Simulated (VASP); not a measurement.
# Lattice of Ag3Sb (Dyscrasite) across functionals and dispersion corrections

Aim: relax Ag3Sb (Dyscrasite) at several levels and hold each cell against experiment. The levels: PBEsol, LDA, PBE, r2SCAN and PBEsol + D3(BJ). LASPH is on for some levels and off for others; the table marks which. The start is a cell from a database of measured crystal structures.

Calculated with VASP 6.6.1; PBEsol; plane waves and PAW (Ag, Sb), in the first sound run; inputs show where later runs differ.

This is a report of a sequence of runs, with most program output left out.

**1. The structure**

Before any relaxation, the start is as follows. The structure is orthorhombic, space group Pmm2 (No. 25). Conventional cell: a = 3.008 Å, b = 4.828 Å, c = 5.214 Å, α = 90.00°, β = 90.00°, γ = 90.00°. Ag has 4 Sb at 2.90 to 3.12 Å and 8 Ag at 2.95 to 3.01 Å nearest. Ag has 10 Ag at 2.95 to 3.06 Å and 2 Sb at 2.96 Å nearest. Nearest to Ag lie 8 Ag at 2.96 to 3.06 Å and 4 Sb at 3.00 Å. Sb has 10 Ag at 2.90 to 3.12 Å and 2 Sb at 3.01 Å nearest. Farther neighbours are not listed.

As a file:

```xyz
4
Lattice="3.0080 0.0000 0.0000 0.0000 4.8280 0.0000 0.0000 0.0000 5.2140" Properties=species:S:1:pos:R:3 pbc="T T T"
Ag    1.5040    0.0000    2.6070
Ag    0.0000    2.4140    3.3791
Ag    1.5040    2.4140    0.8351
Sb    0.0000    0.0000    5.0843
```

**2. Relaxation with PBEsol**

Properties are meant for the cell that this level of theory prefers, so cell and atoms are relaxed first (ISIF = 3) until forces and stress are small; EDIFFG sets the threshold. PBEsol restores the gradient expansion of exchange and is tuned for the cells of solids.

INCAR reads:

```
SYSTEM = Ag3Sb
PREC = Accurate
ENCUT = 520
EDIFF = 1E-06
NELM = 100
ISMEAR = -1
SIGMA = 0.05
LREAL = .FALSE.
ALGO = Normal
GGA = PS
NBANDS = 25
LORBIT = 11
LWAVE = .FALSE.
LCHARG = .FALSE.
KPAR = 2
IBRION = 2
NSW = 60
ISIF = 3
EDIFFG = -0.01
```

POSCAR reads:

```
Ag3Sb
1.0
    3.0080000000      0.0000000000      0.0000000000
    0.0000000000      4.8280000000      0.0000000000
    0.0000000000      0.0000000000      5.2140000000
Ag Sb
3 1
Direct
    0.5000000000      0.0000000000      0.5000000000
    0.0000000000      0.5000000000      0.6480800000
    0.5000000000      0.5000000000      0.1601600000
    0.0000000000      0.0000000000      0.9751200000
```

KPOINTS reads:

```
Automatic mesh
0
Gamma
6 4 4
0 0 0
```

The projector-augmented-wave data sets are Ag and Sb (PBE family, release 64).

Run with:

```sh
> mpirun -np 2 vasp_std
```

Elapsed: 75 s, on 2 MPI ranks of Intel Xeon 6975P-C (Granite Rapids), shared host; peak memory 0.42 GiB; 2.5 min of CPU time.

The k-mesh is coarse for a metal. The PAW data sets were made with PBE, which is usual practice but a small mismatch for other functionals. The run keeps the 4 symmetry operations of its start, so it cannot find a distortion of lower symmetry.

Step by step:

| step | energy less that of the first step (eV) | largest force (eV/Å) | pressure (GPa) | volume (Å³) |
| --- | --- | --- | --- | --- |
| 1 | 0.0000 | 0.3307 | -0.14 | 75.72 |
| 2 | -0.0207 | 0.2078 | -0.15 | 75.53 |
| 3 | -0.0341 | 0.0376 | 0.22 | 75.13 |
| 4 | -0.0344 | 0.0173 | 0.16 | 75.18 |
| 5 | -0.0344 | 0.0221 | 0.15 | 75.19 |
| 6 | -0.0347 | 0.0178 | -0.17 | 75.44 |
| 7 | -0.0347 | 0.0181 | -0.16 | 75.43 |
| 8 | -0.0349 | 0.0238 | -0.04 | 75.32 |
| 9 | -0.0350 | 0.0271 | 0.01 | 75.29 |
| 10 | -0.0350 | 0.0277 | 0.01 | 75.29 |
| 11 | -0.0350 | 0.0291 | 0.01 | 75.28 |
| 12 | -0.0350 | 0.0288 | 0.01 | 75.28 |
| 13 | -0.0350 | 0.0283 | 0.01 | 75.29 |
| 14 | -0.0350 | 0.0209 | 0.02 | 75.27 |
| 15 | -0.0351 | 0.0087 | 0.04 | 75.23 |

```csv
"conventional cell, symmetrised",before,after,change
a (Å),3.008,3.085,+2.6 %
b (Å),4.828,4.769,-1.2 %
c (Å),5.214,5.113,-1.9 %
volume (Å³/atom),18.93,18.81,-0.6 %
```

The atoms that moved most (Å, as changes of fractional coordinates times the final cell):

| atom | dx | dy | dz | length |
| --- | --- | --- | --- | --- |
| Sb4 | 0.000 | 0.000 | 0.049 | 0.049 |
| Ag1 | 0.000 | 0.000 | -0.040 | 0.040 |
| Ag2 | 0.000 | 0.000 | -0.026 | 0.026 |
| Ag3 | 0.000 | 0.000 | 0.016 | 0.016 |

The relaxed structure:

```cif
data_structure
_symmetry_space_group_name_H-M 'P 1'
_symmetry_Int_Tables_number 1
_cell_length_a 3.0852
_cell_length_b 4.7691
_cell_length_c 5.1130
_cell_angle_alpha 90.000
_cell_angle_beta 90.000
_cell_angle_gamma 90.000
_cell_volume 75.23
loop_
_atom_site_label
_atom_site_type_symbol
_atom_site_fract_x
_atom_site_fract_y
_atom_site_fract_z
_atom_site_occupancy
Ag1 Ag 0.50000 0.00000 0.49222 1
Ag2 Ag 0.00000 0.50000 0.64304 1
Ag3 Ag 0.50000 0.50000 0.16337 1
Sb4 Sb 0.00000 0.00000 0.98473 1
```

This step gave:

| Property | Result |
| --- | --- |
| electrons | 38 |
| bands | 25 |
| irreducible k-points | 36 |
| symmetry operations | 4 |
| free energy (TOTEN) | -14.22 eV |
| energy at zero smearing | -14.21 eV |
| Fermi energy | 8.911 eV |
| pressure | 0.04231 GPa |
| metallic | yes |
| SCF cycles over all ionic steps | 78 |

It ends with a largest force of 0.009 eV/Å and a pressure of 0.04 GPa. The volume lies -0.6 % from that of the database's start, which holds the thermal and zero-point expansion of its experiment. The conventional cell has a = 3.085, b = 4.769 and c = 5.113 Å.

**3. Relaxation with LDA**

This step: LDA; plane waves and PAW (Ag, Sb) (VASP 6.6.1).

LDA, the lowest rung, knows the local density alone.

INCAR: that of step 2 with these lines changed.

```diff
@@ -9,3 +9,3 @@
 ALGO = Normal
-GGA = PS
+GGA = CA
 NBANDS = 25
```

POSCAR is that of step 2.

KPOINTS is that of step 2.

Run with:

```sh
> mpirun -np 2 vasp_std
```

Run time: 84 s. Hardware: 2 MPI ranks; peak memory 0.38 GiB.

The PAW data sets were made with PBE, though LDA sets exist; this is a small mismatch.

Relaxation path:

| step | energy less that of the first step (eV) | largest force (eV/Å) | pressure (GPa) | volume (Å³) |
| --- | --- | --- | --- | --- |
| 1 | 0.0000 | 0.2878 | -3.29 | 75.72 |
| 2 | -0.0416 | 0.2790 | 2.36 | 71.53 |
| 3 | -0.0459 | 0.2853 | 0.93 | 72.46 |
| 4 | -0.0644 | 0.1384 | 0.60 | 72.57 |
| 5 | -0.0707 | 0.0485 | 0.44 | 72.68 |
| 6 | -0.0708 | 0.0279 | 0.44 | 72.67 |
| 7 | -0.0709 | 0.0210 | -0.44 | 73.28 |
| 8 | -0.0713 | 0.0212 | -0.04 | 72.98 |
| 9 | -0.0713 | 0.0217 | -0.02 | 72.97 |
| 10 | -0.0714 | 0.0174 | -0.01 | 72.97 |
| 11 | -0.0715 | 0.0201 | 0.01 | 72.95 |
| 12 | -0.0715 | 0.0239 | 0.02 | 72.94 |
| 13 | -0.0716 | 0.0149 | -0.04 | 72.98 |
| 14 | -0.0716 | 0.0062 | -0.09 | 73.01 |
| 15 | -0.0716 | 0.0041 | 0.10 | 72.88 |
| 16 | -0.0717 | 0.0027 | 0.00 | 72.94 |

```
conventional cell, symmetrised  before  after  change
                         a (Å)   3.008  3.069  +2.0 %
                         b (Å)   4.828  4.702  -2.6 %
                         c (Å)   5.214  5.055  -3.0 %
              volume (Å³/atom)   18.93  18.24  -3.7 %
```

The atoms that moved most (Å, as changes of fractional coordinates times the final cell):

| atom | dx | dy | dz | length |
| --- | --- | --- | --- | --- |
| Sb4 | 0.000 | 0.000 | 0.050 | 0.050 |
| Ag1 | 0.000 | 0.000 | -0.035 | 0.035 |
| Ag2 | 0.000 | 0.000 | -0.034 | 0.034 |
| Ag3 | 0.000 | 0.000 | 0.018 | 0.018 |

The relaxed structure:

```
Ag Sb
1.0
     3.06884    0.00000    0.00000
     0.00000    4.70185    0.00000
     0.00000    0.00000    5.05509
Ag Sb
3 1
Direct
  0.50000 0.00000 0.49317
  0.00000 0.50000 0.64133
  0.50000 0.50000 0.16378
  0.00000 0.00000 0.98508
```

This step gave:

- free energy (TOTEN): -15.92 eV
- energy at zero smearing: -15.92 eV
- Fermi energy: 9.196 eV
- pressure: -0.001836 GPa
- SCF cycles over all ionic steps: 96

It ends at 18.24 Å³/atom, -3.7 % from the start, with 0.00 GPa left. The conventional cell has a = 3.069, b = 4.702 and c = 5.055 Å.

**4. Relaxation with PBE**

This step: PBE; plane waves and PAW (Ag, Sb) (VASP 6.6.1).

PBE, the usual starting point, adds the gradient of the density.

INCAR: that of step 3 with these lines changed.

```diff
@@ -9,3 +9,3 @@
 ALGO = Normal
-GGA = CA
+GGA = PE
 NBANDS = 25
```

POSCAR is that of step 3.

KPOINTS is that of step 3.

Run with:

```sh
> mpirun -np 2 vasp_std
```

Wall time 55 s (2 MPI ranks); peak memory 0.43 GiB.

Relaxation path:

```csv
step,energy less that of the first step (eV),largest force (eV/Å),pressure (GPa),volume (Å³)
1,0.0000,0.3951,5.79,75.72
2,-0.0790,0.1344,-2.44,83.47
3,-0.0970,0.1769,-0.23,80.95
4,-0.1024,0.1296,-0.14,80.78
5,-0.1079,0.0100,0.21,80.33
6,-0.1080,0.0130,0.21,80.35
7,-0.1080,0.0055,-0.16,80.75
8,-0.1081,0.0079,0.01,80.57
```

```csv
"conventional cell, symmetrised",before,after,change
a (Å),3.008,3.127,+4.0 %
b (Å),4.828,4.886,+1.2 %
c (Å),5.214,5.273,+1.1 %
volume (Å³/atom),18.93,20.14,+6.4 %
```

The atoms that moved most (Å, as changes of fractional coordinates times the final cell):

| atom | dx | dy | dz | length |
| --- | --- | --- | --- | --- |
| Ag1 | 0.000 | 0.000 | -0.043 | 0.043 |
| Sb4 | 0.000 | 0.000 | 0.040 | 0.040 |
| Ag3 | 0.000 | 0.000 | 0.030 | 0.030 |
| Ag2 | 0.000 | 0.000 | -0.027 | 0.027 |

Final coordinates:

```xyz
4
Lattice="3.1273 0.0000 0.0000 0.0000 4.8861 0.0000 0.0000 0.0000 5.2729" Properties=species:S:1:pos:R:3 pbc="T T T"
Ag    1.5637    0.0000    2.5933
Ag    0.0000    2.4431    3.3902
Ag    1.5637    2.4431    0.8747
Sb    0.0000    0.0000    5.1816
```

It ends at 20.14 Å³/atom, +6.4 % from the start, with 0.01 GPa left. The conventional cell has a = 3.127, b = 4.886 and c = 5.273 Å.

**5. Relaxation with r2SCAN**

This step: r2SCAN; plane waves and PAW (Ag, Sb) (VASP 6.6.1).

r2SCAN adds the kinetic-energy density, costs more than a GGA and is run with LASPH.

INCAR: that of step 4 with these lines changed.

```diff
@@ -9,3 +9,4 @@
 ALGO = Normal
-GGA = PE
+METAGGA = R2SCAN
+LASPH = .TRUE.
 NBANDS = 25
```

POSCAR is that of step 4.

KPOINTS is that of step 4.

Run with:

```sh
> mpirun -np 2 vasp_std
```

It took 17 min on 2 MPI ranks; peak memory 0.47 GiB; 35 min of CPU time.

Step by step (22 of 49):

| step | energy less that of the first step (eV) | largest force (eV/Å) | pressure (GPa) | volume (Å³) |
| --- | --- | --- | --- | --- |
| 1 | 0.0000 | 0.3640 | 3.91 | 75.72 |
| 3 | -0.0490 | 0.2093 | -0.36 | 79.27 |
| 6 | -0.0613 | 0.0314 | 0.19 | 78.58 |
| 8 | -0.0616 | 0.0284 | -0.10 | 78.85 |
| 10 | -0.0623 | 0.0311 | -0.02 | 78.83 |
| 12 | -0.0625 | 0.0336 | 0.04 | 78.81 |
| 15 | -0.0626 | 0.0221 | 0.20 | 78.71 |
| 17 | -0.0627 | 0.0165 | 0.02 | 78.87 |
| 19 | -0.0627 | 0.0160 | 0.01 | 78.88 |
| 22 | -0.0630 | 0.0147 | 0.03 | 78.89 |
| 24 | -0.0649 | 0.0262 | 0.18 | 78.93 |
| 26 | -0.0654 | 0.0729 | 0.53 | 78.95 |
| 28 | -0.0654 | 0.0736 | 0.53 | 78.96 |
| 31 | -0.0655 | 0.0857 | 0.53 | 79.09 |
| 33 | -0.0656 | 0.0785 | 0.51 | 79.05 |
| 35 | -0.0661 | 0.0765 | 0.35 | 79.20 |
| 38 | -0.0669 | 0.0687 | -0.20 | 79.71 |
| 40 | -0.0677 | 0.0652 | -0.18 | 79.72 |
| 42 | -0.0705 | 0.0519 | -0.16 | 79.76 |
| 44 | -0.0716 | 0.0349 | -0.12 | 79.80 |
| 47 | -0.0721 | 0.0091 | -0.03 | 79.74 |
| 49 | -0.0721 | 0.0087 | -0.03 | 79.73 |

```
conventional cell, symmetrised  before  after  change
                         a (Å)   3.008  3.061  +1.8 %
                         b (Å)   4.828  4.643  -3.8 %
                         c (Å)   5.214  5.610  +7.6 %
              volume (Å³/atom)   18.93  19.93  +5.3 %
```

The atoms that moved most (Å, as changes of fractional coordinates times the final cell):

```
atom     dx     dy      dz  length
 Ag3  0.000  0.000   0.158   0.158
 Ag2  0.000  0.000  -0.083   0.083
 Ag1  0.000  0.000  -0.052   0.052
 Sb4  0.000  0.000  -0.024   0.024
```

Final coordinates:

```
Ag Sb
1.0
     3.06134    0.00000    0.00000
     0.00000    4.64296    0.00000
     0.00000    0.00000    5.60958
Ag Sb
3 1
Direct
  0.50000 0.00000 0.49076
  0.00000 0.50000 0.63332
  0.50000 0.50000 0.18841
  0.00000 0.00000 0.97087
```

It ends at 19.93 Å³/atom, +5.3 % from the start, with -0.03 GPa left. The conventional cell has a = 3.061, b = 4.643 and c = 5.610 Å.

**6. Relaxation with PBEsol + D3(BJ)**

This step: PBEsol with D3(BJ); plane waves and PAW (Ag, Sb) (VASP 6.6.1).

A dispersion term adds the long-range attraction that semilocal functionals lack. D3 with Becke-Johnson damping keeps a finite attraction at short range.

INCAR: that of step 5 with these lines changed.

```diff
@@ -9,4 +9,4 @@
 ALGO = Normal
-METAGGA = R2SCAN
-LASPH = .TRUE.
+GGA = PS
+IVDW = 12
 NBANDS = 25
```

POSCAR is that of step 5.

KPOINTS is that of step 5.

Run with:

```sh
> mpirun -np 2 vasp_std
```

It took 1.7 min on 2 MPI ranks; peak memory 0.43 GiB; 3.4 min of CPU time.

It ends at 17.93 Å³/atom, -5.3 % from the start, with -0.04 GPa left. The conventional cell has a = 3.038, b = 4.703 and c = 5.019 Å. Against plain PBEsol, the dispersion term moves a by -1.5 %, b by -1.4 % and c by -1.8 %.

**7. The cells as a table**

This step: relaxed cells at several levels; plane waves and PAW (VASP 6.6.1).

Derived from the runs above.

Lengths are those of the conventional cell; cost is the wall time of each run, as given at its step, times its ranks, without the set-up around it; LASPH differs between rows, which moves results and costs too. Results by level, by row:

| level | volume (Å³/atom) | change from the start (%) | a (Å) | b (Å) | c (Å) | cost (core minutes) | LASPH |
| --- | --- | --- | --- | --- | --- | --- | --- |
| PBEsol | 18.81 | -0.6 | 3.085 | 4.769 | 5.113 | 2.5 | off |
| LDA | 18.24 | -3.7 | 3.069 | 4.702 | 5.055 | 2.8 | off |
| PBE | 20.14 | 6.4 | 3.127 | 4.886 | 5.273 | 1.83 | off |
| r2SCAN | 19.93 | 5.3 | 3.061 | 4.643 | 5.61 | 34.7 | on |
| PBEsol + D3(BJ) | 17.93 | -5.3 | 3.038 | 4.703 | 5.019 | 3.37 | off |

**8. Outcome**

```json
{
 "volume, PBEsol": "18.81 Å³/atom",
 "volume, LDA": "18.24 Å³/atom",
 "volume, PBE": "20.14 Å³/atom",
 "volume, r2SCAN": "19.93 Å³/atom",
 "volume, PBEsol + D3(BJ)": "17.93 Å³/atom"
}
```

What this shows: For Ag3Sb (Dyscrasite) the levels give volumes between 17.93 Å³/atom (PBEsol + D3(BJ)) and 20.14 Å³/atom (PBE), a spread of 12.3 %, while the cost of the finished runs spans a factor of 19. Against the volume of the start, a cell from experiment, PBEsol comes nearest (-0.6 %) and PBE lies farthest (+6.4 %); thermal expansion is in that cell alone. Within 2 % of it: PBEsol. The costs hold the number of ionic steps as well as the price of the functional. Against the listed lengths the levels give a from +1.0 % to +4.0 %, b from -3.8 % to +1.2 % and c from -3.7 % to +7.6 %. Adding D3(BJ) to PBEsol changes the volume by -4.7 % (a by -1.5 %, b by -1.4 % and c by -1.8 %). Within 0.02 Å all end in space group Pmm2; the runs can't lower the symmetry of the start. The k-sampling is coarse for a metal, so the Fermi level, pressures and the shape of the cell carry errors. LASPH is on for some levels and off for others, so differences between them are not the functional's alone. Each is a single relaxation on the plane waves of the start cell, so larger changes of volume carry a basis-set error that was not tested here. Zero-point and thermal expansion are not included.

[Lines on the potential files, build, host, timing and source positions are cut from VASP's logs without a mark.]

[Logs are printed without paths, hosts, clocks, repeated set-up lines and the standing remarks that a program may print on its own settings, such as how far it seeks lower states.]

[Hosts, paths, dates, database ids (printed as entryN), source tags and the programs' standing remarks are cut or masked in the printed files.]

[A measured line is paired with the nearest computed mode of its activity, which favours agreement.]

[In band tables of VASP the shares of atoms and orbitals are scaled to a sum of 1 inside the atoms' spheres.]
